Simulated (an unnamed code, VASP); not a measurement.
**HfO2: VASP beside the unnamed code**

One calculation is typed for both programs; each brings its own data sets. How far apart do they land? Of the first pair: The structure shown is the start of the unnamed-code relaxation below; VASP solves that cell, so the two are compared at the walk's first step.

Program: the unnamed code. Level of theory: plane waves, with VASP 6.6.1 beside it; PBEsol. Results are calculated unless marked as measured.

**1. Set-up**

It takes space group R-3m (No. 166, trigonal). The conventional cell has a = 3.460 Å, b = 3.460 Å, c = 8.960 Å, α = 90.00°, β = 90.00°, γ = 120.00°. Nearest to O lie 4 Hf at 2.14 to 2.22 Å. Hf has 8 O at 2.14 to 2.22 Å nearest. Farther neighbours and most contacts between anions are not listed.

Structure file:

```cif
data_structure
_symmetry_space_group_name_H-M 'R-3m:H'
_symmetry_Int_Tables_number 166
_cell_length_a 3.4600
_cell_length_b 3.4600
_cell_length_c 8.9598
_cell_angle_alpha 90.000
_cell_angle_beta 90.000
_cell_angle_gamma 120.000
_cell_volume 92.89
loop_
_atom_site_label
_atom_site_type_symbol
_atom_site_symmetry_multiplicity
_atom_site_Wyckoff_symbol
_atom_site_fract_x
_atom_site_fract_y
_atom_site_fract_z
_atom_site_occupancy
O1 O 6 c 0.33333 0.66667 0.91449 1
Hf1 Hf 3 a 0.00000 0.00000 0.00000 1
```

**2. The unnamed code: relaxation, PBEsol**

The unnamed code runs on its PAW soft_1 files.

The two programs are compared at the cell with which this relaxation starts, whose forces are those of its first step.

Contents of input.yaml:

```yaml
crystal:
  lattice:
    - [0.0932609583, 2.5398477779, 2.5398477779]
    - [2.5398477779, 0.0932609583, 2.5398477779]
    - [2.5398477779, 2.5398477779, 0.0932609583]
  atoms:
    - { symbol: O, position: [0.2478255752, 0.2478255752, 0.2478255752] }
    - { symbol: O, position: [0.7521744248, 0.7521744248, 0.7521744248] }
    - { symbol: Hf, position: [0.0, 0.0, 0.0] }
  conventional_axes: [[-1, 1, 0], [0, -1, 1], [1, 1, 1]]
kpoints:
  mp_grid: { grid: [8, 8, 8] }
hamiltonian:
  xc: pbesol
  pseudopotentials: { kind: paw, paw: { folder: soft_1 }, xc_functional: pbe }
scf:
  occupations: { method: fixed }
output:
  forces: true
  stress: true
  eigenvalues: true
relax:
  adjacent_minimum: "off"
  f_tol: 0.001
  max_steps: 60
  cell: { stress_tol: 0.01, fix: [a, b, gamma] }
```

Run with:

```console
dft run input.yaml --threads 4 --pin off --max-ram 10240MiB --backend cpu --events-out ev --progress --plain --runs-dir out
```

Numbers of over 12 decimals in the logs are rounded to 6 here.

The log of the run:

```text
Engine: dft, x86_64-unknown-linux-gnu
Pseudopotentials: kind: paw
Pseudopotential: O, paw, valence charge 6, recommended cutoff 420 eV (normal), soft_1/O.paw
Pseudopotential: Hf, paw, valence charge 26, recommended cutoff 420 eV (normal), soft_1/Hf.paw
Functional definition: PBEsol
  exchange = pbesol_x
  correlation = pbesol_c
Crystal: 3 atoms, lattice volume = 30.964 Å³
Basis set: ecut = 420 eV, 597 PW (Γ), exchange–correlation on 50×50×50 points (8 copies of the dense FFT grid, shifted against one another)
Bands: 23, of which v1, the nominal top of the filled ones, is band 19 counted from 1 (18 counted from 0)
Symmetry: 12 space group operations
Space group: R-3m (ITA 166), of the structure as read, at distance tolerance 3.1e-5 Å
k-points: 65 of 512
Non-local potential: O, projectors of the file, l = 0: 2, l = 1: 2, l = 2: 1
Non-local potential: Hf, projectors of the file, l = 0: 3, l = 1: 2, l = 2: 2, l = 3: 3
PAW form: soft (Blöchl's): semilocal exchange-correlation on the pseudo side does not see the compensation charge
PAW frozen core: O, regenerated for the run's functional, and the local potential with it (the file was generated under x = pbe(κ = 0.804, μ = 0.219515), c = pbe(β = 0.066725))
PAW frozen core: Hf, regenerated for the run's functional, and the local potential with it (the file was generated under x = pbe(κ = 0.804, μ = 0.219515), c = pbe(β = 0.066725))
PAW one-centre angular grid: O, 110 points (default); XC on 64 Gauss nodes
PAW one-centre angular grid: Hf, 590 points (default); XC on 64 Gauss nodes
Initial density: superposition of atomic densities (chi_scale 0.1, normalization cell, long waves kept (reshape's long-wave potential 0.00 eV rms))
Initial wavefunctions: pseudopotential atomic-orbital guess
Functional: x = pbesol(κ = 0.804, μ = 0.123457), c = pbesol(β = 0.046)
SCF iter   1: F=—  HF=-16726.390475 eV  |F-HF|=—  |Δ(HF+E_count)|=         —  Δρ=9.10e-2  dr2=1.93e0  ethr=3.10e-3  ⟨swp⟩=4.0  Hψ=4989  notcnv=0  defer=123
preconditioner: auto → none  [insulator: Δε(μ)=3.186 eV  Ē_g=19.458 eV  n_scr=14 (ndim 8)  ℏωp=40.0 eV  f_vac=0.000  ε∞_Penn≈5.2]
SCF iter   2: F=—  HF=-16725.859988 eV  |F-HF|=—  |Δ(HF+E_count)|=   5.30e-1  Δρ=3.61e-2  dr2=3.34e-1  ethr=3.10e-3  ⟨swp⟩=2.1  Hψ=3489  notcnv=0  defer=116
SCF iter   3: F=—  HF=-16725.800589 eV  |F-HF|=—  |Δ(HF+E_count)|=   5.94e-2  Δρ=2.62e-2  dr2=1.14e-1  ethr=8.80e-4  ⟨swp⟩=2.0  Hψ=2600  notcnv=0  defer=130
SCF iter   4: F=—  HF=-16725.781215 eV  |F-HF|=—  |Δ(HF+E_count)|=   1.94e-2  Δρ=5.74e-3  dr2=4.98e-3  ethr=3.00e-4  ⟨swp⟩=2.4  Hψ=2933  notcnv=0  defer=130
SCF iter   5: F=—  HF=-16725.784122 eV  |F-HF|=—  |Δ(HF+E_count)|=   2.91e-3  Δρ=2.67e-3  dr2=7.40e-4  ethr=1.31e-5  ⟨swp⟩=2.0  Hψ=3021  notcnv=0  defer=130
SCF iter   6: F=—  HF=-16725.784444 eV  |F-HF|=—  |Δ(HF+E_count)|=   3.22e-4  Δρ=2.23e-4  dr2=5.17e-6  ethr=1.95e-6  ⟨swp⟩=2.0  Hψ=2470  notcnv=0  defer=130
SCF iter   7: F=—  HF=-16725.784468 eV  |F-HF|=—  |Δ(HF+E_count)|=   2.38e-5  Δρ=2.29e-5  dr2=1.09e-7  ethr=1.36e-8  ⟨swp⟩=2.1  Hψ=2723  notcnv=0  defer=3
SCF iter   8: F=-16725.784468 eV  HF=-16725.784468 eV  |F-HF|=6.51e-10  |Δ(HF+E_count)|=   1.91e-8  Δρ=4.59e-6  dr2=3.35e-9  ethr=2.63e-10  ⟨swp⟩=7.4  Hψ=7893  notcnv=0
SCF 1 converged in 8 iterations: F = -16725.784468 eV  dr2 = 3.35e-9
  greatest PAW one-centre occupation: 0.999 electrons in one spin orbital (limit 2), on the Hf atom at site 2 (counted from 0), in its partial waves of l = 3
relax step   1: F+E_penalty+E_count = -16725.78446800 eV  Δ(F+E_penalty+E_count) = +0.000e0 eV  max|allowed force component| = 7.073e-2 eV/Å  Δτ_max = 0.0000 Å  P = +10.624 GPa  Ω = 30.964 Å³  fix = [a, b, gamma]  reactions: a +13.693, b +13.693 GPa  (8 SCF iters, dr2 threshold 1.00e-7 eV, accepted)
[...]
relax step   6: F+E_penalty+E_count = -16725.79136906 eV  Δ(F+E_penalty+E_count) = -1.935e-3 eV  max|allowed force component| = 5.480e-4 eV/Å  Δτ_max = 0.0000 Å  P = +6.851 GPa  Ω = 31.364 Å³  fix = [a, b, gamma]  reactions: a +10.191, b +10.191 GPa  stress off target by 1.70e-1 GPa on what of the cell is left free  SCF on the basis re-selected at this cell (its energy is not comparable with the rows above)  (7 SCF iters)
[...]
relax step   7: F+E_penalty+E_count = -16725.79132339 eV  Δ(F+E_penalty+E_count) = +4.567e-5 eV  max|allowed force component| = 2.898e-4 eV/Å  Δτ_max = 0.0001 Å  P = +6.729 GPa  Ω = 31.378 Å³  energy of the carried Pulay correction = -5.386e-5 eV  fix = [a, b, gamma]  reactions: a +10.085, b +10.085 GPa  (4 SCF iters, dr2 threshold 7.26e-8 eV, accepted)
[...]
relax step   8: F+E_penalty+E_count = -16725.79131760 eV  Δ(F+E_penalty+E_count) = +5.795e-6 eV  max|allowed force component| = 3.697e-6 eV/Å  Δτ_max = 0.0000 Å  P = +6.715 GPa  Ω = 31.379 Å³  energy of the carried Pulay correction = -5.975e-5 eV  fix = [a, b, gamma]  reactions: a +10.073, b +10.073 GPa  (4 SCF iters, dr2 threshold 6.48e-10 eV, accepted)
[...]
relax step   9: F+E_penalty+E_count = -16725.79137983 eV  Δ(F+E_penalty+E_count) = -6.223e-5 eV  max|allowed force component| = 4.738e-5 eV/Å  Δτ_max = 0.0000 Å  P = +6.717 GPa  Ω = 31.379 Å³  fix = [a, b, gamma]  reactions: a +10.073, b +10.073 GPa  stress off target by 4.38e-3 GPa on what of the cell is left free  SCF on the basis re-selected at this cell (its energy is not comparable with the rows above)  (6 SCF iters)
basis re-selected at this cell: Δ(F+E_penalty+E_count) = -6.223e-5 eV, ΔP = +0.001 GPa vs the last step (what re-selecting the basis moved, of the pressure what is left beyond the Pulay correction that the steps carried, after the strain that the cell walked since its last selection, with what the two solves' SCF thresholds leave and, on support functions, any second-order correction that the steps lacked; it is no m [...]
SCF converged after 6 iterations
Free energy (F): -16725.791380 eV
Harris-Foulkes:  -16725.791380 eV  (|F-HF|=0.00e0)
Internal energy: -16725.791380 eV  (E = F + TS)
E sigma→0 (E₀):  -16725.791380 eV
Fermi energy:    15.389315 eV
--- Per-component energies (eV) ---
  E_band       = 31.318585
  E_kinetic    = 744.935448
  E_local      = -6874.001672  (includes V_loc(G=0)·N_el)
  E_nonlocal   = 176.922266
  E_hartree    = 3287.013389
  E_xc         = -406.674261
  E_vxc        = -437.124635  (∫ρ·V_xc dr)
  E_paw        = -7893.475462  (= ΣΔE_a)
  E_vpaw       = -153.441302  (= ΣTr[D̂ρ^β])
  E_aug_tail   = 0.001697  (compensation charges beyond the density's cutoff)
  E_ewald      = -5761.834417
  E_core_change = 1.321632  (= ΣΔE_core)
  E_smearing   = -0.000000  (= −TS)
  E_closure    = 0.000000  (closes the sum)
  Σ components = -16725.791380   (vs F -16725.791380, Δ=0.00e0)
--- Forces (eV/Å), atoms counted from 1 ---
  atom   1  O     -0.00004738    -0.00004738    -0.00004738
  atom   2  O      0.00004738     0.00004738     0.00004738
  atom   3  Hf    -0.00000000     0.00000000    -0.00000000
  max |Σ_I F_I| component: 1.16e-18 eV/Å
--- Stress (GPa, compression-positive) ---
        6.716676      -3.356148      -3.356148
       -3.356148       6.716676      -3.356148
       -3.356148      -3.356148       6.716676
  P = ⅓ Tr σ = 6.7167 GPa (67.167 kbar)
--- Band table (eV; the first three rows and the last of 65) ---
  k-point 0: bands = [... 15 lower, 9.8060, 14.7063, 14.7063, 14.8596, 19.2637, 19.2637, 21.2827, 25.9238]
  k-point 1: bands = [... 15 lower, 10.2667, 14.2180, 14.4074, 14.5043, 19.5567, 19.6379, 21.9039, 25.6114]
  k-point 2: bands = [... 15 lower, 11.3305, 13.2570, 13.8550, 13.9180, 19.9469, 20.2418, 22.5200, 25.0760]
  k-point 64: bands = [... 15 lower, 12.3115, 12.5293, 13.4818, 13.4818, 19.9294, 19.9294, 21.9153, 24.2501]
--- Relaxed structure (7 steps of the walk, 7 accepted, 2 SCFs on fresh bases) ---
  F+E_penalty+E_count = -16725.79137983 eV   max|allowed force component| = 4.738e-5 eV/Å   (the final SCF, on the basis selected at the relaxed cell)
  cell:  # Å, volume = 31.3791 Å³
    - [0.116364, 2.562951, 2.562951]
    - [2.562951, 0.116364, 2.562951]
    - [2.562951, 2.562951, 0.116364]
  atoms:
    - { symbol: O, position: [0.246874, 0.246874, 0.246874] }
    - { symbol: O, position: [0.753126, 0.753126, 0.753126] }
    - { symbol: Hf, position: [0, 0, 0] }
```

Wall time 5 s (4 threads of Intel Xeon Platinum 8559C (Emerald Rapids), shared host); peak memory 0.43 GiB.

**3. VASP: single point, PBEsol, start cell**

The same cell, functional and mesh now go to VASP, with its own data sets.

Lines of VASP's logs that name or quote its potential files are left out.

Contents of INCAR:

```
SYSTEM = HfO2
PREC = Accurate
ENCUT = 520
EDIFF = 1E-06
NELM = 120
ISMEAR = 0
SIGMA = 0.01
LREAL = .FALSE.
ALGO = Normal
GGA = PS
NBANDS = 17
LASPH = .TRUE.
LORBIT = 11
LWAVE = .FALSE.
LCHARG = .FALSE.
ISIF = 2
GGA_COMPAT = .FALSE.
EFERMI = MIDGAP
KPAR = 2
```

Contents of POSCAR:

```
HfO2
1.0
    0.0932610000      2.5398480000      2.5398480000
    2.5398480000      0.0932610000      2.5398480000
    2.5398480000      2.5398480000      0.0932610000
O Hf
2 1
Direct
    0.2478255667      0.2478255667      0.2478255667
    0.7521744333      0.7521744333      0.7521744333
    0.0000000000      0.0000000000      0.0000000000
```

Contents of KPOINTS:

```
Automatic mesh
0
Gamma
8 8 8
0 0 0
```

PAW data sets: O and Hf_pv (PBE family, release 64).

Run with:

```console
mpirun -np 2 vasp_std
```

The log of the run:

```text
[banner, memory and clock lines left out]
running    2 mpi-ranks, on    1 nodes
 distrk:  each k-point on    1 cores,    2 groups
 distr:  one band on    1 cores,    1 groups

 POSCAR found type information on POSCAR O Hf
 POSCAR found :  2 types and       3 ions
|                                                                             |
|               ----> ADVICE to this user running VASP <----                  |
|                                                                             |
|     You enforced a specific xc type in the INCAR file but a different       |
|     [... a line on the potential file left out ...]
|     I HOPE YOU KNOW WHAT YOU ARE DOING!                                     |
|                                                                             |

 LDA part: xc-table for (Slater+PW92), standard interpolation
 POSCAR, INCAR and KPOINTS ok, starting setup
 FFT: planning ... GRIDC
 FFT: planning ... GRID_SOFT
 FFT: planning ... GRID
 WAVECAR not read
 entering main loop
       N       E                     dE             d eps       ncg     rms          rms(c)
DAV:   1     0.911704003973E+02    0.91170E+02   -0.12867E+04  2210   0.129E+03
DAV:   2    -0.332280018924E+02   -0.12440E+03   -0.12071E+03  2919   0.299E+02
DAV:   3    -0.367435958363E+02   -0.35156E+01   -0.35071E+01  2566   0.460E+01
DAV:   4    -0.367631374017E+02   -0.19542E-01   -0.19538E-01  2849   0.380E+00
DAV:   5    -0.367632604087E+02   -0.12301E-03   -0.12300E-03  2611   0.273E-01    0.551E+01
DAV:   6    -0.317399240889E+02    0.50233E+01   -0.19938E+01  2277   0.326E+01    0.459E+01
DAV:   7    -0.316317825722E+02    0.10814E+00   -0.66638E-01  2565   0.696E+00    0.294E+01
DAV:   8    -0.316049679424E+02    0.26815E-01   -0.17163E-01  2264   0.404E+00    0.713E+00
DAV:   9    -0.315925466672E+02    0.12421E-01   -0.40952E-02  2330   0.173E+00    0.241E+00
DAV:  10    -0.315923479560E+02    0.19871E-03   -0.29216E-03  2724   0.428E-01    0.864E-02
DAV:  11    -0.315923459810E+02    0.19750E-05   -0.14454E-04  2612   0.104E-01    0.129E-01
DAV:  12    -0.315923493751E+02   -0.33941E-05   -0.19866E-05  2495   0.331E-02    0.298E-02
DAV:  13    -0.315923497989E+02   -0.42378E-06   -0.67578E-07  1921   0.722E-03
   1 F= -.31592350E+02 E0= -.31592350E+02  d E =0.000000E+00
```

Parts of OUTCAR (step 3):

```text
ion  position               nearest neighbor table
   1  0.248  0.248  0.248-   3 2.14   3 2.14   3 2.14   3 2.22
   2  0.752  0.752  0.752-   3 2.14   3 2.14   3 2.14   3 2.22
   3  0.000  0.000  0.000-   2 2.14   2 2.14   2 2.14   1 2.14   1 2.14   1 2.14   2 2.22   1 2.22

  LATTYP: Found a trigonal (rhomboedric) cell.
 ALAT       =     3.5930980143
 COS(alpha) =     0.5363575426

 Subroutine GETGRP returns: Found 12 space group operations
 (whereof 12 operations were pure point group operations)

The static configuration has the point symmetry D_3d.

 Found     65 irreducible k-points:

   k-points           NKPTS =     65   k-points in BZ     NKDIM =     65   number of bands    NBANDS=     17

   dimension x,y,z NGX =    28 NGY =   28 NGZ =   28
   dimension x,y,z NGXF=    56 NGYF=   56 NGZF=   56

   ENCUT  =  520.0 eV  38.22 Ry    6.18 a.u.   6.68  6.68  6.68*2*pi/ulx,y,z

   NELECT =      22.0000    total number of electrons

 k-points in reciprocal lattice and weights: Automatic mesh
   0.00000000  0.00000000  0.00000000       0.002
   0.12500000  0.00000000  0.00000000       0.012
   0.25000000  0.00000000  0.00000000       0.012
   0.37500000 -0.00000000 -0.00000000       0.012
   0.50000000  0.00000000  0.00000000       0.006
   0.12500000  0.12500000  0.00000000       0.012
   0.25000000  0.12500000  0.00000000       0.023
   0.37500000  0.12500000 -0.00000000       0.023
   0.50000000  0.12500000  0.00000000       0.023
[...]
-0.37500000  0.50000000  0.37500000       0.012
   0.50000000  0.50000000  0.50000000       0.002

 average (electrostatic) potential at core
       1 -69.1992       2 -69.1992       3 -36.3828

 E-fermi :   6.4712

 k-point     1 :       0.0000    0.0000    0.0000
  band No.  band energies     occupation
    ...
      7      -1.0769      2.00000
      8      -1.0769      2.00000
      9       3.8870      2.00000
     10       3.8870      2.00000
     11       4.0129      2.00000
     12       8.4729      0.00000
     13       8.4729      0.00000
     14      10.6250      0.00000
     15      15.3379      0.00000
     16      15.7413      0.00000
    ...

 k-point     2 :       0.1250    0.0000    0.0000
  band No.  band energies     occupation
    ...
      7      -0.9156      2.00000
      8      -0.6213      2.00000
      9       3.4050      2.00000
     10       3.5832      2.00000
     11       3.6609      2.00000
     12       8.7881      0.00000
     13       8.8471      0.00000
     14      11.2411      0.00000
     15      14.9596      0.00000
     16      15.0380      0.00000
    ...

 k-point     3 :       0.2500    0.0000    0.0000
  band No.  band energies     occupation
    ...
      7      -0.5339      2.00000
      8       0.4437      2.00000
      9       2.4587      2.00000
     10       3.0265      2.00000
     11       3.0774      2.00000
     12       9.2154      0.00000
     13       9.4409      0.00000
     14      11.8125      0.00000
     15      14.4589      0.00000
     16      14.5189      0.00000
    ...

  Total        1.2562572      1.2562572      1.2562572     -0.5818984     -0.5818984     -0.5818984
  in kB       65.0023346     65.0023346     65.0023346    -30.1090852    -30.1090852    -30.1090852
  external PRESSURE =      65.0023346 kB  Pullay stress =       0.0000000 kB

  energy-cutoff  :      520.00
  volume of cell :       30.96
      direct lattice vectors                 reciprocal lattice vectors
     0.093261000  2.539848000  2.539848000    -0.208050759  0.200681896  0.200681896
     2.539848000  0.093261000  2.539848000     0.200681896 -0.208050759  0.200681896
     2.539848000  2.539848000  0.093261000     0.200681896  0.200681896 -0.208050759

 POSITION                                       TOTAL-FORCE (eV/Angst)
 -----------------------------------------------------------------------------------
      1.28199      1.28199      1.28199        -0.050690     -0.050690     -0.050690
      3.89097      3.89097      3.89097         0.050690      0.050690      0.050690
      0.00000      0.00000      0.00000         0.000000      0.000000      0.000000
 -----------------------------------------------------------------------------------
    total drift:                                0.000000      0.000000      0.000000

  FREE ENERGIE OF THE ION-ELECTRON SYSTEM (eV)
  ---------------------------------------------------
  free  energy   TOTEN  =       -31.5923497989 eV

  energy  without entropy=      -31.5923497989  energy(sigma->0) =      -31.59234980

 total charge
# of ion       s       p       d       tot
------------------------------------------
    1        1.559   3.562   0.000   5.122
    2        1.559   3.562   0.000   5.122
    3        0.310   6.652   1.472   8.434
--------------------------------------------------
tot          3.429  13.777   1.472  18.677

[... 3 further parts left out ...]
```

The run ends at a pressure of 6.50 GPa, with forces up to 0.088 eV/Å.

**4. Comparison**

Known differences besides the potentials themselves: fixed occupations in the unnamed code, narrow Gaussian smearing in VASP; the data sets hold 38 valence electrons in the unnamed code (on its PAW soft_1 files) and 22 in VASP; the cutoff is 420 eV in the unnamed code and 520 eV in VASP; the unnamed code makes its cores anew for this functional, VASP keeps those of its PBE data sets. Total energies have different zeros and are not compared.

Forces (eV/Å; atoms numbered as in POSCAR):

```csv
atom,"unnamed code x, y, z","VASP x, y, z"
O1,"-0.071, -0.071, -0.071","-0.051, -0.051, -0.051"
O2,"0.071, 0.071, 0.071","0.051, 0.051, 0.051"
Hf3,"0.000, 0.000, 0.000","0.000, 0.000, 0.000"
```

The forces differ by 16 meV/Å r.m.s., which is 39.5 % of the r.m.s. force of 0.041 eV/Å (both taken over all components).

**5. What the set-up changes**

Further runs change the set-up of one program: the unnamed code's method, potentials or start, or VASP's data sets, cutoff or form of LDA. The table gives that difference for each run.

```csv
run,r.m.s. force difference (meV/Å)
as above,16
VASP with the data sets O and Hf_sv,9.0
```

**6. The unnamed code: zone-centre phonons, PBEsol, pair 2**

Second derivatives magnify differences that forces hide, and they need a tight electronic threshold. The cell compared in this pair holds 32.09 Å³, against 30.96 Å³ for the pair before.

The cell is taken from a series of runs on this material, whose earlier steps may have relaxed, scaled, displaced or heated it; both programs get it as it stands.

input.yaml, the sections that differ from step 2:

```yaml
crystal:
  lattice:
    - [0.0, 2.5222544531, 2.5222544531]
    - [2.5222544531, 0.0, 2.5222544531]
    - [2.5222544531, 2.5222544531, 0.0]
  atoms:
    - { symbol: O, position: [0.25, 0.25, 0.25] }
    - { symbol: O, position: [0.75, 0.75, 0.75] }
    - { symbol: Hf, position: [0.0, 0.0, 0.0] }
output:
  eigenvalues: true
phonons:
  method: dfpt
  dielectric: true
  rigid_motions: translations
# kpoints, hamiltonian, scf: as in step 2
# relax: removed
```

Run with:

```console
dft run input.yaml --threads 4 --pin off --max-ram 10240MiB --backend cpu --events-out ev --progress --plain --runs-dir out
```

The log of the run:

```text
[...]
Crystal: 3 atoms, lattice volume = 32.092 Å³
Basis set: ecut = 420 eV, 609 PW (Γ), exchange–correlation on 48×48×48 points (8 copies of the dense FFT grid, shifted against one another)
Bands: 23, of which v1, the nominal top of the filled ones, is band 19 counted from 1 (18 counted from 0)
Symmetry: 48 space group operations
k-points: 95 of 512 (irreducible under 4 space group operations, time reversal used)
[...]
optical modes at Γ + LO–TO along q̂ = [1.0000, 0.0000, 0.0000]:
      ω (cm⁻¹)  modes    IR ((D/Å)²/amu)
[...]
optical modes at Γ + LO–TO along q̂ = [0.0000, 1.0000, 0.0000]:
      ω (cm⁻¹)  modes    IR ((D/Å)²/amu)
[...]
617.21      1            26.3148
  optical modes at Γ + LO–TO along q̂ = [0.0000, 0.0000, 1.0000]:
      ω (cm⁻¹)  modes    IR ((D/Å)²/amu)
        236.31      2            52.6296
        580.25      3             0.0000
        617.21      1            26.3148
[key lines of the parts left out:]
SCF converged after 10 iterations
Free energy (F): -16725.850658 eV
Fermi energy:    14.968269 eV
```

Elapsed: 7.7 s, on 4 threads of Intel Xeon Platinum 8559C (Emerald Rapids), shared host; peak memory 0.64 GiB.

(Continued in part 2 of 2.)

[Lines on the potential files, build, host, timing and source positions are cut from VASP's logs without a mark.]

[Logs are printed without paths, hosts, clocks, repeated set-up lines and the standing remarks that a program may print on its own settings, such as how far it seeks lower states.]

[Hosts, paths, dates, database ids (printed as entryN), source tags and the programs' standing remarks are cut or masked in the printed files.]

[VASP runs that did not converge can be left out without a line of their own.]
